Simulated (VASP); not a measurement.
# MgTe: lattice, stiffness and zone-centre modes

What lattice, stiffness and vibrations does MgTe have at one level of theory? The starting structure is a computed structure from the Materials Project. All runs use LDA.

Calculated with VASP 6.6.1; Kohn-Sham DFT with plane waves and PAW; LDA.

### Step 1. Set-up

Symmetry: F-43m, No. 216, cubic system. Conventional cell: a = 6.464 Å, b = 6.464 Å, c = 6.464 Å, α = 90.00°, β = 90.00°, γ = 90.00°. Nearest to Te lie 4 Mg at 2.80 Å. Mg has 4 Te at 2.80 Å nearest. Farther neighbours and most contacts between anions are not listed.

### Step 2. Relaxation

This run starts from the cell of an earlier relaxation, which isn't shown; the restart sets up the plane waves anew.

The input, INCAR:

```
SYSTEM = MgTe
PREC = Accurate
ENCUT = 500
EDIFF = 1E-07
NELM = 100
ISMEAR = 0
SIGMA = 0.03
LREAL = .FALSE.
ALGO = Normal
GGA = CA
NBANDS = 10
LORBIT = 11
LWAVE = .FALSE.
LCHARG = .FALSE.
KPAR = 4
IBRION = 2
NSW = 50
ISIF = 3
EDIFFG = -0.002
```

The input, POSCAR:

```
MgTe
1.0
    0.0000000000      3.1835751924      3.1835751924
    3.1835751924      0.0000000000      3.1835751924
    3.1835751924      3.1835751924      0.0000000000
Te Mg
1 1
Direct
    0.2500000000      0.2500000000      0.2500000000
    0.0000000000      0.0000000000      0.0000000000
```

The input, KPOINTS:

```
Automatic mesh
0
Gamma
6 6 6
0 0 0
```

PAW data sets: Te and Mg (LDA family, release 64).

Run with:

```
$ mpirun -np 4 vasp_std
```

Log:

```text
[banner, memory and clock lines left out]
running    4 mpi-ranks, on    1 nodes
 distrk:  each k-point on    1 cores,    4 groups
 distr:  one band on    1 cores,    1 groups

 POSCAR found type information on POSCAR TeMg
 POSCAR found :  2 types and       2 ions
 LDA part: xc-table for (Slater(with rela. corr.)+CA(PZ))
 , standard interpolation
 POSCAR, INCAR and KPOINTS ok, starting setup
 FFT: planning ... GRIDC
 FFT: planning ... GRID_SOFT
 FFT: planning ... GRID
 WAVECAR not read
 entering main loop
       N       E                     dE             d eps       ncg     rms          rms(c)
DAV:   1     0.203483496870E+02    0.20348E+02   -0.29836E+03   320   0.585E+02
DAV:   2    -0.614540448549E+01   -0.26494E+02   -0.25713E+02   378   0.813E+01
DAV:   3    -0.752624696268E+01   -0.13808E+01   -0.13795E+01   410   0.219E+01
DAV:   4    -0.754327367695E+01   -0.17027E-01   -0.17026E-01   376   0.286E+00
DAV:   5    -0.754379761391E+01   -0.52394E-03   -0.52394E-03   392   0.469E-01    0.298E+00
DAV:   6    -0.734611456766E+01    0.19768E+00   -0.33363E-01   338   0.211E+00    0.189E+00
DAV:   7    -0.730596919138E+01    0.40145E-01   -0.19181E-01   348   0.165E+00    0.875E-01
DAV:   8    -0.730483035416E+01    0.11388E-02   -0.80858E-03   336   0.457E-01    0.129E-01
DAV:   9    -0.730478102334E+01    0.49331E-04   -0.47727E-04   366   0.110E-01    0.821E-02
DAV:  10    -0.730479540664E+01   -0.14383E-04   -0.27259E-05   368   0.305E-02    0.134E-02
DAV:  11    -0.730479388551E+01    0.15211E-05   -0.10296E-05   376   0.125E-02    0.717E-03
DAV:  12    -0.730479387046E+01    0.15046E-07   -0.35991E-07   364   0.352E-03
   1 F= -.73047939E+01 E0= -.73047939E+01  d E =-.730479E+01
 curvature:   0.00 expect dE= 0.000E+00 dE for cont linesearch  0.000E+00
 trial: gam= 0.00000 g(F)=  0.388E-48 g(S)=  0.403E-06 ort = 0.000E+00 (trialstep = 0.100E+01)
 search vector abs. value=  0.404E-06
 reached required accuracy - stopping structural energy minimisation
```

Run time: 3.4 s. Hardware: 4 MPI ranks of Intel Xeon Platinum 8488C (Sapphire Rapids), shared host; peak memory 0.65 GiB.

Lines that name or quote the potential files are left out of all logs, and their timing lines are given in words.

From OUTCAR (step 2):

```text
ion  position               nearest neighbor table
   1  0.250  0.250  0.250-   2 2.76   2 2.76   2 2.76   2 2.76
   2  0.000  0.000  0.000-   1 2.76   1 2.76   1 2.76   1 2.76

  LATTYP: Found a face centered cubic cell.
 ALAT       =     6.3671503848

 Subroutine GETGRP returns: Found 24 space group operations
 (whereof 24 operations were pure point group operations)

The static configuration has the point symmetry T_d .

 Found     16 irreducible k-points:

   k-points           NKPTS =     16   k-points in BZ     NKDIM =     16   number of bands    NBANDS=     10

   dimension x,y,z NGX =    36 NGY =   36 NGZ =   36
   dimension x,y,z NGXF=    72 NGYF=   72 NGZF=   72

   ENCUT  =  500.0 eV  36.75 Ry    6.06 a.u.   8.21  8.21  8.21*2*pi/ulx,y,z

   NELECT =       8.0000    total number of electrons

 k-points in reciprocal lattice and weights: Automatic mesh
   0.00000000  0.00000000  0.00000000       0.005
   0.16666667  0.00000000  0.00000000       0.037
   0.33333333  0.00000000  0.00000000       0.037
   0.50000000  0.00000000  0.00000000       0.019
   0.16666667  0.16666667  0.00000000       0.028
   0.33333333  0.16666667  0.00000000       0.111
   0.50000000  0.16666667  0.00000000       0.111
  -0.33333333  0.16666667  0.00000000       0.111
  -0.16666667  0.16666667  0.00000000       0.056
[...]
-0.33333333  0.33333333  0.16666667       0.111
  -0.33333333  0.50000000  0.16666667       0.056

 average (electrostatic) potential at core
       1 -91.4469       2 -38.7850

 E-fermi :   2.2294

 k-point     1 :       0.0000    0.0000    0.0000
  band No.  band energies     occupation
      1      -8.3534      2.00000
      2       2.0427      2.00000
      3       2.0427      2.00000
      4       2.0427      2.00000
      5       4.4506      0.00000
      6       7.4740      0.00000
      7       7.4740      0.00000
      8       7.4740      0.00000
      9      10.6683      0.00000
    ...

 k-point     2 :       0.1667    0.0000    0.0000
  band No.  band energies     occupation
      1      -8.2120      2.00000
      2       0.7761      2.00000
      3       1.9158      2.00000
      4       1.9158      2.00000
      5       5.3576      0.00000
      6       7.5303      0.00000
      7       7.7392      0.00000
      8       7.7392      0.00000
      9       9.9973      0.00000
    ...

 k-point     3 :       0.3333    0.0000    0.0000
  band No.  band energies     occupation
      1      -7.8904      2.00000
      2      -0.7560      2.00000
      3       1.6953      2.00000
      4       1.6953      2.00000
      5       5.3681      0.00000
      6       7.6916      0.00000
      7       7.6916      0.00000
      8       8.9365      0.00000
      9      10.6762      0.00000
    ...

  Total        0.0023611      0.0023611      0.0023611     -0.0000000     -0.0000000      0.0000000
  in kB        0.0586200      0.0586200      0.0586200     -0.0000000     -0.0000000      0.0000000
  external PRESSURE =       0.0586200 kB  Pullay stress =       0.0000000 kB

  energy-cutoff  :      500.00
  volume of cell :       64.53
      direct lattice vectors                 reciprocal lattice vectors
     0.000000000  3.183575192  3.183575192    -0.157056130  0.157056130  0.157056130
     3.183575192  0.000000000  3.183575192     0.157056130 -0.157056130  0.157056130
     3.183575192  3.183575192  0.000000000     0.157056130  0.157056130 -0.157056130

 POSITION                                       TOTAL-FORCE (eV/Angst)
 -----------------------------------------------------------------------------------
      1.59179      1.59179      1.59179         0.000000      0.000000      0.000000
      0.00000      0.00000      0.00000        -0.000000     -0.000000     -0.000000
 -----------------------------------------------------------------------------------
    total drift:                                0.000000      0.000000      0.000000

  FREE ENERGIE OF THE ION-ELECTRON SYSTEM (eV)
  ---------------------------------------------------
  free  energy   TOTEN  =        -7.3047938705 eV

  energy  without entropy=       -7.3047938705  energy(sigma->0) =       -7.30479387

 reached required accuracy - stopping structural energy minimisation

 total charge
# of ion       s       p       d       tot
------------------------------------------
    1        1.343   2.171   0.011   3.525
    2        0.184   0.142   0.026   0.351
--------------------------------------------------
tot          1.527   2.313   0.037   3.876

[... 3 further parts left out ...]
```

The run keeps the 24 symmetry operations of its start, so it cannot find a distortion of lower symmetry.

The relaxed cell holds 32.266 Å³ an atom, with a = 6.367 Å (-1.5 % against the database cell). Pressures at 0.985 and 1.015 times this volume, from two more relaxations that aren't shown, give a bulk modulus of 39.3 GPa.

### Step 3. Elastic constants

The input, INCAR:

```
SYSTEM = MgTe
PREC = Accurate
ENCUT = 700
EDIFF = 1E-08
NELM = 100
ISMEAR = 0
SIGMA = 0.03
LREAL = .FALSE.
ALGO = Normal
GGA = CA
NBANDS = 10
LORBIT = 11
LWAVE = .FALSE.
LCHARG = .FALSE.
KPAR = 4
IBRION = 6
NFREE = 2
POTIM = 0.015
ISIF = 3
NSW = 1
```

POSCAR is that of step 2.

The input, KPOINTS:

```
Automatic mesh
0
Gamma
8 8 8
0 0 0
```

Run with:

```
$ mpirun -np 4 vasp_std
```

Log:

```text
[... set-up lines as in an earlier step ...]
 entering main loop
       N       E                     dE             d eps       ncg     rms          rms(c)
DAV:   1     0.253315759938E+02    0.25332E+02   -0.34502E+03   588   0.756E+02
DAV:   2    -0.577568093130E+01   -0.31107E+02   -0.29774E+02   724   0.926E+01
DAV:   3    -0.752114811098E+01   -0.17455E+01   -0.17431E+01   702   0.246E+01
DAV:   4    -0.754447861460E+01   -0.23331E-01   -0.23329E-01   670   0.346E+00
[...]
DAV:  12    -0.730689486199E+01    0.30794E-07   -0.34012E-07   660   0.338E-03    0.348E-03
DAV:  13    -0.730689484761E+01    0.14382E-07   -0.13190E-07   644   0.143E-03    0.467E-04
DAV:  14    -0.730689484787E+01   -0.25960E-09   -0.31616E-09   348   0.366E-04
   1 F= -.73068948E+01 E0= -.73068948E+01  d E =-.139888E-20
[... from here on, the cycles between the ionic steps are left out ...]
   2 F= -.73046530E+01 E0= -.73046530E+01  d E =-.357011E-16
   3 F= -.73047141E+01 E0= -.73047141E+01  d E =-.293201E-18
   4 F= -.73046530E+01 E0= -.73046530E+01  d E =-.357601E-16
   5 F= -.73047141E+01 E0= -.73047141E+01  d E =-.265924E-13
   6 F= -.73046530E+01 E0= -.73046530E+01  d E =-.357623E-16
   7 F= -.73047141E+01 E0= -.73047141E+01  d E =-.293145E-18
   8 F= -.73052847E+01 E0= -.73052847E+01  d E =-.783051E-17
   9 F= -.73052847E+01 E0= -.73052847E+01  d E =-.731437E-17
  10 F= -.73052847E+01 E0= -.73052847E+01  d E =-.673663E-17
  11 F= -.73052847E+01 E0= -.73052847E+01  d E =-.784736E-17
  12 F= -.73052847E+01 E0= -.73052847E+01  d E =-.715833E-17
  13 F= -.73052847E+01 E0= -.73052847E+01  d E =-.877935E-17
  14 F= -.73063812E+01 E0= -.73063812E+01  d E =-.641593E-18
  15 F= -.73063812E+01 E0= -.73063812E+01  d E =-.625325E-18
  16 F= -.73063815E+01 E0= -.73063815E+01  d E =-.625940E-18
  17 F= -.73063815E+01 E0= -.73063815E+01  d E =-.638565E-18
 Finite differences progress:
  Degree of freedom:   8/  8
  Displacement:        2/  2
  Total:              16/ 16
```

Elapsed: 3.2 min, on 4 MPI ranks; peak memory 1.7 GiB.

Parts of OUTCAR (step 3):

```text
  Total       -0.0028887     -0.0011826     -0.0011826      0.0000000     -0.0868563      0.0000000
  in kB       -0.0717187     -0.0293618     -0.0293618      0.0000000     -2.1564355      0.0000000
  external PRESSURE =      -0.0434807 kB  Pullay stress =       0.0000000 kB

 POSITION                                       TOTAL-FORCE (eV/Angst)
 -----------------------------------------------------------------------------------
      1.59179      1.59179      1.59179        -0.068433      0.000000      0.000000
     -0.01500      0.00000      0.00000         0.068433      0.000000      0.000000
 -----------------------------------------------------------------------------------
    total drift:                                0.000034      0.000000      0.000000

  FREE ENERGIE OF THE ION-ELECTRON SYSTEM (eV)
  ---------------------------------------------------
  free  energy   TOTEN  =        -7.3063814720 eV

  energy  without entropy=       -7.3063814720  energy(sigma->0) =       -7.30638147

[... 3 further parts left out ...]
[key lines of the parts left out:]
E-fermi :   2.2281
```

The last energy, forces and stress in OUTCAR belong to the last displaced cell, not to that of POSCAR.

The elastic tensor has C11 = 48.8, C12 = 34.5, C44 = 17.3 GPa; its Hill averages are a bulk modulus of 39.3 and a shear modulus of 12.1 GPa.

### Step 4. Modes of the relaxed cell

The input, INCAR:

```
SYSTEM = MgTe
PREC = Accurate
ENCUT = 500
EDIFF = 1E-08
NELM = 100
ISMEAR = 0
SIGMA = 0.03
LREAL = .FALSE.
ALGO = Normal
GGA = CA
NBANDS = 10
LORBIT = 11
LWAVE = .FALSE.
LCHARG = .FALSE.
KPAR = 4
IBRION = 8
LEPSILON = .TRUE.
LPEAD = .TRUE.
ISIF = 2
```

POSCAR is that of step 3.

The input, KPOINTS:

```
Automatic mesh
0
Gamma
12 12 12
0 0 0
```

Run with:

```
$ mpirun -np 4 vasp_std
```

Log:

```text
[... set-up lines as in an earlier step ...]
 entering main loop
       N       E                     dE             d eps       ncg     rms          rms(c)
DAV:   1     0.206925578018E+02    0.20693E+02   -0.29826E+03  1440   0.580E+02
DAV:   2    -0.610172884914E+01   -0.26794E+02   -0.25587E+02  1766   0.833E+01
DAV:   3    -0.752640153942E+01   -0.14247E+01   -0.14224E+01  1808   0.219E+01
DAV:   4    -0.754452989081E+01   -0.18128E-01   -0.18127E-01  1728   0.297E+00
[...]
DAV:  12    -0.730687806107E+01    0.27009E-07   -0.34105E-07  1588   0.342E-03    0.357E-03
DAV:  13    -0.730687804562E+01    0.15446E-07   -0.13469E-07  1604   0.145E-03    0.454E-04
DAV:  14    -0.730687804611E+01   -0.48976E-09   -0.31448E-09   822   0.367E-04
   1 F= -.73068780E+01 E0= -.73068780E+01  d E =-.397222E-21
 Linear response reoptimize wavefunctions to high precision
DAV:   1    -0.730687804533E+01    0.78154E-09   -0.29852E-09  1602   0.240E-04
DAV:   2    -0.730687804531E+01    0.14325E-10   -0.55579E-11   790   0.519E-05
 Linear response to external field (no local field effect), progress :
[...]
RMM:  12    -0.514031946257E-01    0.98779E-08   -0.41093E-09  7186   0.133E-05    0.486E-07
 first order change of Fermi-energy   0.99447E-02
 force on displaced ion       1 direction 1 :  -4.563  -0.000  -0.000
 Born effective charge ion    1 direction 1 :  -1.888   0.000   0.000
 Linear response progress:
  Degree of freedom:   2/  2
       N       E                     dE             d eps       ncg     rms          rms(c)
RMM:   1    -0.259286276855E-02   -0.25929E-02   -0.23817E-03 11876   0.346E-01
RMM:   2    -0.217600413566E-02    0.41686E-03   -0.20570E-04  8805   0.801E-02    0.383E-02
RMM:   3    -0.213477354533E-02    0.41231E-04   -0.85452E-06  9260   0.164E-02    0.234E-02
RMM:   4    -0.209522499581E-02    0.39549E-04   -0.48592E-06  8887   0.148E-02    0.211E-03
[...]
RMM:   9    -0.208871468594E-02   -0.23059E-07   -0.42341E-09  9837   0.167E-05    0.409E-06
RMM:  10    -0.208869991409E-02    0.14772E-07   -0.23984E-09 10167   0.623E-06    0.859E-07
RMM:  11    -0.208870177140E-02   -0.18573E-08   -0.99904E-10  8454   0.393E-06    0.167E-07
 first order change of Fermi-energy  -0.97345E-02
 force on displaced ion       2 direction 1 :  -4.563  -0.000  -0.000
 Born effective charge ion    2 direction 1 :   1.888   0.000   0.000
 Born effective charges drift removed
 Linear response finished
```

It took 2.9 min on 4 MPI ranks; peak memory 3 GiB; 11 min of CPU time.

Parts of OUTCAR (step 4):

```text
  Total       -0.0037077     -0.0037077     -0.0037077      0.0000000      0.0000000      0.0000000
  in kB       -0.0920525     -0.0920525     -0.0920525      0.0000000      0.0000000      0.0000000
  external PRESSURE =      -0.0920525 kB  Pullay stress =       0.0000000 kB

 MACROSCOPIC STATIC DIELECTRIC TENSOR (including local field effects in DFT)
 ------------------------------------------------------
           5.622157    -0.000000     0.000000
           0.000000     5.622157    -0.000000
           0.000000     0.000000     5.622157
 ------------------------------------------------------

 MACROSCOPIC STATIC DIELECTRIC TENSOR IONIC CONTRIBUTION
 ------------------------------------------------------
           2.189447    -0.000000     0.000000
          -0.000000     2.189447    -0.000000
           0.000000    -0.000000     2.189447
 ------------------------------------------------------

[... 2 parts as in an earlier step ...]

[... 1 further part left out ...]
```

The zone-centre modes at 32.266 Å³ an atom are T2 246.5 cm⁻¹.

### Step 5. Modes at 0.97 of that volume

Shape and positions were first relaxed at this volume, in a run that isn't shown.

INCAR is that of step 4.

The input, POSCAR:

```
MgTe
1.0
    0.0000000000      3.1514156685      3.1514156685
    3.1514156685      0.0000000000      3.1514156685
    3.1514156685      3.1514156685      0.0000000000
Te Mg
1 1
Direct
    0.2500000000      0.2500000000      0.2500000000
    0.0000000000      0.0000000000      0.0000000000
```

KPOINTS is that of step 4.

Run with:

```
$ mpirun -np 4 vasp_std
```

Log:

```text
[... set-up lines as in an earlier step ...]
 entering main loop
       N       E                     dE             d eps       ncg     rms          rms(c)
DAV:   1     0.212009196482E+02    0.21201E+02   -0.29429E+03  1448   0.580E+02
DAV:   2    -0.614156746189E+01   -0.27342E+02   -0.26408E+02  1760   0.845E+01
DAV:   3    -0.751476767856E+01   -0.13732E+01   -0.13717E+01  1810   0.218E+01
DAV:   4    -0.753314268543E+01   -0.18375E-01   -0.18374E-01  1734   0.301E+00
[...]
DAV:  12    -0.729944580155E+01    0.72130E-07   -0.42539E-07  1598   0.369E-03    0.345E-03
DAV:  13    -0.729944578888E+01    0.12670E-07   -0.12773E-07  1620   0.144E-03    0.465E-04
DAV:  14    -0.729944578909E+01   -0.21004E-09   -0.28983E-09   834   0.355E-04
   1 F= -.72994458E+01 E0= -.72994458E+01  d E =-.135933E-11
 Linear response reoptimize wavefunctions to high precision
DAV:   1    -0.729944578836E+01    0.73260E-09   -0.28884E-09  1602   0.239E-04
DAV:   2    -0.729944578837E+01   -0.16826E-10   -0.50502E-11   798   0.512E-05
 Linear response to external field (no local field effect), progress :
[...]
RMM:  12    -0.513107221537E-01   -0.87492E-09    0.11459E-09  6991   0.508E-06    0.354E-07
 first order change of Fermi-energy  -0.14227E-01
 force on displaced ion       1 direction 1 :  -4.995   0.000   0.000
 Born effective charge ion    1 direction 1 :  -1.861   0.000   0.000
 Linear response progress:
  Degree of freedom:   2/  2
       N       E                     dE             d eps       ncg     rms          rms(c)
RMM:   1    -0.263799504551E-02   -0.26380E-02   -0.25216E-03 11814   0.352E-01
RMM:   2    -0.221597956951E-02    0.42202E-03   -0.21144E-04  8815   0.814E-02    0.388E-02
RMM:   3    -0.217743179786E-02    0.38548E-04   -0.92519E-06  9269   0.167E-02    0.236E-02
RMM:   4    -0.214347161949E-02    0.33960E-04   -0.54599E-06  8892   0.150E-02    0.214E-03
[...]
RMM:   9    -0.213684314614E-02   -0.20059E-07   -0.32284E-09  9797   0.152E-05    0.369E-06
RMM:  10    -0.213683137088E-02    0.11775E-07   -0.30725E-09 10155   0.449E-06    0.832E-07
RMM:  11    -0.213683825469E-02   -0.68838E-08   -0.47233E-09  8385   0.232E-06    0.152E-07
 first order change of Fermi-energy   0.14463E-01
 force on displaced ion       2 direction 1 :  -4.994   0.000   0.000
 Born effective charge ion    2 direction 1 :   1.860   0.000   0.000
 Born effective charges drift removed
 Linear response finished
```

The job ended after 2.9 min (4 MPI ranks; peak memory 3 GiB; 11 min of CPU time).

Parts of OUTCAR (step 5):

```text
  Total        0.4939988      0.4939988      0.4939988     -0.0000000      0.0000000      0.0000000
  in kB       12.6441446     12.6441446     12.6441446     -0.0000000      0.0000000      0.0000000
  external PRESSURE =      12.6441446 kB  Pullay stress =       0.0000000 kB

 POSITION                                       TOTAL-FORCE (eV/Angst)
 -----------------------------------------------------------------------------------
      1.57571      1.57571      1.57571         0.000000      0.000000      0.000000
      0.00000      0.00000      0.00000        -0.000000     -0.000000     -0.000000
 -----------------------------------------------------------------------------------
    total drift:                                0.000000      0.000000      0.000000

 MACROSCOPIC STATIC DIELECTRIC TENSOR (including local field effects in DFT)
 ------------------------------------------------------
           5.632037    -0.000000     0.000000
           0.000000     5.632037    -0.000000
           0.000000    -0.000000     5.632037
 ------------------------------------------------------

 MACROSCOPIC STATIC DIELECTRIC TENSOR IONIC CONTRIBUTION
 ------------------------------------------------------
           2.002723     0.000000     0.000000
           0.000000     2.002723     0.000000
           0.000000     0.000000     2.002723
 ------------------------------------------------------

[... 1 part as in an earlier step ...]

[... 1 further part left out ...]
```

The zone-centre modes at 31.298 Å³ an atom are T2 257.9 cm⁻¹.

(Continued in part 2 of 2.)

[Lines on the potential files, build, host, timing and source positions are cut from VASP's logs without a mark.]

[Logs are printed without paths, hosts, clocks, repeated set-up lines and the standing remarks that a program may print on its own settings, such as how far it seeks lower states.]

[Hosts, paths, dates, database ids (printed as entryN), source tags and the programs' standing remarks are cut or masked in the printed files.]
